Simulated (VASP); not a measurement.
# TiOs (P4/mmm) in VASP: further runs, part 2 of 2

VASP 6.6.1. Earlier steps stand in the parts before.

### 5 Single point, PBEsol (equal xx and yy strain of +2 %)

INCAR

```
PREC = Accurate
ENCUT = 520
EDIFF = 1E-7
ISMEAR = -1
SIGMA = 0.03
LREAL = False
LASPH = True
NELM = 60
ALGO = Normal
ISIF = 2
LWAVE = False
LCHARG = True
GGA = PS
LELF = True
LVHAR = True
NBANDS = 17
```

KPOINTS

```
regular mesh
0
Gamma
  13 13 13
```

POSCAR

```
TiOs
1.0
    3.1416000000      0.0000000000      0.0000000000
    0.0000000000      3.1416000000      0.0000000000
    0.0000000000      0.0000000000      3.0800000000
Ti Os
1 1
Direct
    0.5000000000      0.5000000000      0.5000000000
    0.0000000000      0.0000000000      0.0000000000
```

Potentials or basis: VASP PAW PBE potentials, release 64 (Ti_sv, Os).

Started as:

```
cat potpaw_PBE.64/Ti_sv/POTCAR potpaw_PBE.64/Os/POTCAR > POTCAR
mpirun -np 1 vasp_std > vasp.out
```

OUTCAR:

```text
PREC = Accurate
   ENCUT = 520
   EDIFF = 1E-7
   ISMEAR = -1
   LREAL = False
   LASPH = True
   NELM = 60
   ISIF = 2
   GGA = PS

 ion  position               nearest neighbor table
   1  0.500  0.500  0.500-   2 2.70   2 2.70   2 2.70   2 2.70   2 2.70   2 2.70   2 2.70   2 2.70

   2  0.000  0.000  0.000-   1 2.70   1 2.70   1 2.70   1 2.70   1 2.70   1 2.70   1 2.70   1 2.70

  LATTYP: Found a simple tetragonal cell.
 ALAT       =     3.1416000000
 C/A-ratio  =     0.9803921569

  Lattice vectors:

 A1 = (   3.1416000000,   0.0000000000,   0.0000000000)
 A2 = (   0.0000000000,   3.1416000000,   0.0000000000)
 A3 = (   0.0000000000,   0.0000000000,   3.0800000000)

Analysis of symmetry for initial positions (statically):
=====================================================================
 Subroutine PRICEL returns:
 Original cell was already a primitive cell.

 Routine SETGRP: Setting up the symmetry group for a
 simple tetragonal supercell.

 Subroutine GETGRP returns: Found 16 space group operations
 (whereof 16 operations were pure point group operations)
 out of a pool of 16 trial point group operations.

The static configuration has the point symmetry D_4h.

Analysis of symmetry for dynamics (positions and initial velocities):
=====================================================================
 Subroutine PRICEL returns:
 Original cell was already a primitive cell.

 Routine SETGRP: Setting up the symmetry group for a
 simple tetragonal supercell.

 Subroutine GETGRP returns: Found 16 space group operations
 (whereof 16 operations were pure point group operations)
 out of a pool of 16 trial point group operations.

The dynamic configuration has the point symmetry D_4h.
[... 111 lines left out ...]
   NUPDOWN=      -1.0000    fix difference up-down
   EMIN   =  10.00;   EMAX   =-10.00  energy-range for DOS
   EFERMI =   0.00;   METHOD = LEGACY
   ISMEAR =    -1;   SIGMA  =   0.03  broadening in eV -4-tet -1-fermi 0-gaus
   EFERMI_NEDOS =   21; number of points for ismear=-14 and -15
   IALGO  =     38    algorithm
   IMIX   =      4    mixing-type and parameters
     AMIX     =   0.40;   BMIX     =  1.00
     AMIX_MAG =   1.60;   BMIX_MAG =  1.00
  volume/ion in A,a.u.               =      15.20       102.57
  Fermi-wavevector in a.u.,A,eV,Ry     =   1.423860  2.690706 27.584148  2.027378
  Thomas-Fermi vector in A             =   2.544413
   LORBIT       =      0    0 simple, 1 ext, 2 COOP (PROOUT), +10 PAW based schemes
   GGA     = PS    functional components
   LHFCALC =     F    Hartree Fock is set to
   AEXX    =    0.0000 exact exchange contribution
   IVDW    =     0    specifies the selected vdW correction
   LEPSILON=     F    determine dielectric tensor
   LRPA    =     F    only Hartree local field effects (RPA)
 non-spin polarized calculation
  energy-cutoff  :      520.00
  volume of cell :       30.40
 maximum number of plane-waves:       832
 NGX is ok and might be reduce to    24
   NGX = 11   NGY = 11   NGZ = 11

 number of electron      19.9999997 magnetization

 Free energy of the ion-electron system (eV)
  ---------------------------------------------------
  ext. energy  EPLUGINS =         0.00000000
  ---------------------------------------------------
  free energy    TOTEN  =       -21.94059371 eV

  energy without entropy =      -21.93968136  energy(sigma->0) =      -21.94013754

 E-fermi :   8.7564     XC(G=0): -13.0100

 val. band max:        8.7064951568   @ k =   0.0769   0.0000   0.3846
 cond. band min:       8.7612098626   @ k =   0.4615   0.0000   0.3846
 fundamental gap:      0.0547147058
 Fermi energy:         8.7564219026

 k-point     1 :       0.0000    0.0000    0.0000
  band No.  band energies     occupation
      1     -48.1017      2.00000
      2     -24.3489      2.00000
      3     -24.3489      2.00000
      4     -24.3338      2.00000
      5       0.4099      2.00000
      6       3.7356      2.00000
[... 457 lines left out ...]
      4     -24.3168      2.00000
      5       3.3464      2.00000
      6       4.3166      2.00000
[... 9 lines left out ...]
     16      13.1001      0.00000
     17      17.7776      0.00000

 [... further k-points ...]

------------------------ aborting loop because EDIFF is reached ----------------------------------------

  FORCE on cell =-STRESS in cart. coord.  units (eV):
  Direction    XX          YY          ZZ          XY          YZ          ZX
  --------------------------------------------------------------------------------------
  -------------------------------------------------------------------------------------
  Total       -2.9892160     -2.9892160     -1.8163332      0.0000000      0.0000000     -0.0000000
  in kB     -157.5489046   -157.5489046    -95.7312262      0.0000000      0.0000000     -0.0000000
  external PRESSURE =    -136.9430118 kB  Pullay stress =       0.0000000 kB

 VOLUME and BASIS-vectors are now :
 -----------------------------------------------------------------------------
  energy-cutoff  :      520.00
  volume of cell :       30.40
      direct lattice vectors                 reciprocal lattice vectors
     3.141600000  0.000000000  0.000000000     0.318309142  0.000000000  0.000000000
     0.000000000  3.141600000  0.000000000     0.000000000  0.318309142  0.000000000
     0.000000000  0.000000000  3.080000000     0.000000000  0.000000000  0.324675325

 POSITION                                       TOTAL-FORCE (eV/Angst)
 -----------------------------------------------------------------------------------
      1.57080      1.57080      1.54000         0.000000      0.000000      0.000000
      0.00000      0.00000      0.00000         0.000000      0.000000      0.000000
 -----------------------------------------------------------------------------------
    total drift:                                0.000000      0.000000     -0.000000

  FREE ENERGIE OF THE ION-ELECTRON SYSTEM (eV)
  ---------------------------------------------------
  free  energy   TOTEN  =       -21.9405937079 eV

  energy  without entropy=      -21.9396813636  energy(sigma->0) =      -21.94013754
```

Wall time 35 s (1 thread of Intel Xeon 6975P-C (Granite Rapids), shared host); peak memory 0.22 GiB.

What came out:

```
Free energy            : -21.9406 eV
Pressure               : -13.7 GPa
Band gap on the k mesh : zero (bands 10 and 11 overlap by 0.94 eV)
```

Caveat: the cell differs from its parent crystal (equal xx and yy strain of +2 %); the stress differs along the axes, from -16 to -10 GPa; the PAW data sets were made with another functional, which shifts forces and pressure a little; spin-orbit coupling is left out, which moves the levels of the heavy elements.

### 6 Summary

```csv
cell,gap on the mesh (eV),pressure (GPa)
"a = 3.080, b = 3.080, c = 3.111 Å, 2 atoms",none,-7.2
"a = 3.080, b = 3.080, c = 3.142 Å, 2 atoms",none,-9.4
"a = 3.111, b = 3.111, c = 3.080 Å, 2 atoms",none,-9.5
"a = 3.142, b = 3.142, c = 3.080 Å, 2 atoms",none,-13.7
```

Alike in all rows: task single point; level PBEsol; potentials or basis VASP PAW PBE potentials, release 64 (Ti_sv, Os); no spin polarisation; k mesh 13 × 13 × 13; cutoff (eV) 520; smearing fermi-dirac 0.03 eV.

Caveats: the PAW data sets were made with another functional, which shifts forces and pressure a little; spin-orbit coupling is left out, which moves the levels of the heavy elements; the cell stands under tension (at least some runs); the stress differs along the axes, from -14 to -7 GPa (at least some runs); the stress differs along the axes, from -16 to -10 GPa (at least some runs).

Total energies depend on the potentials used, so only differences within one code and one set of settings carry meaning.

The gap in the log of VASP goes by the Fermi energy; the results here count the filled bands.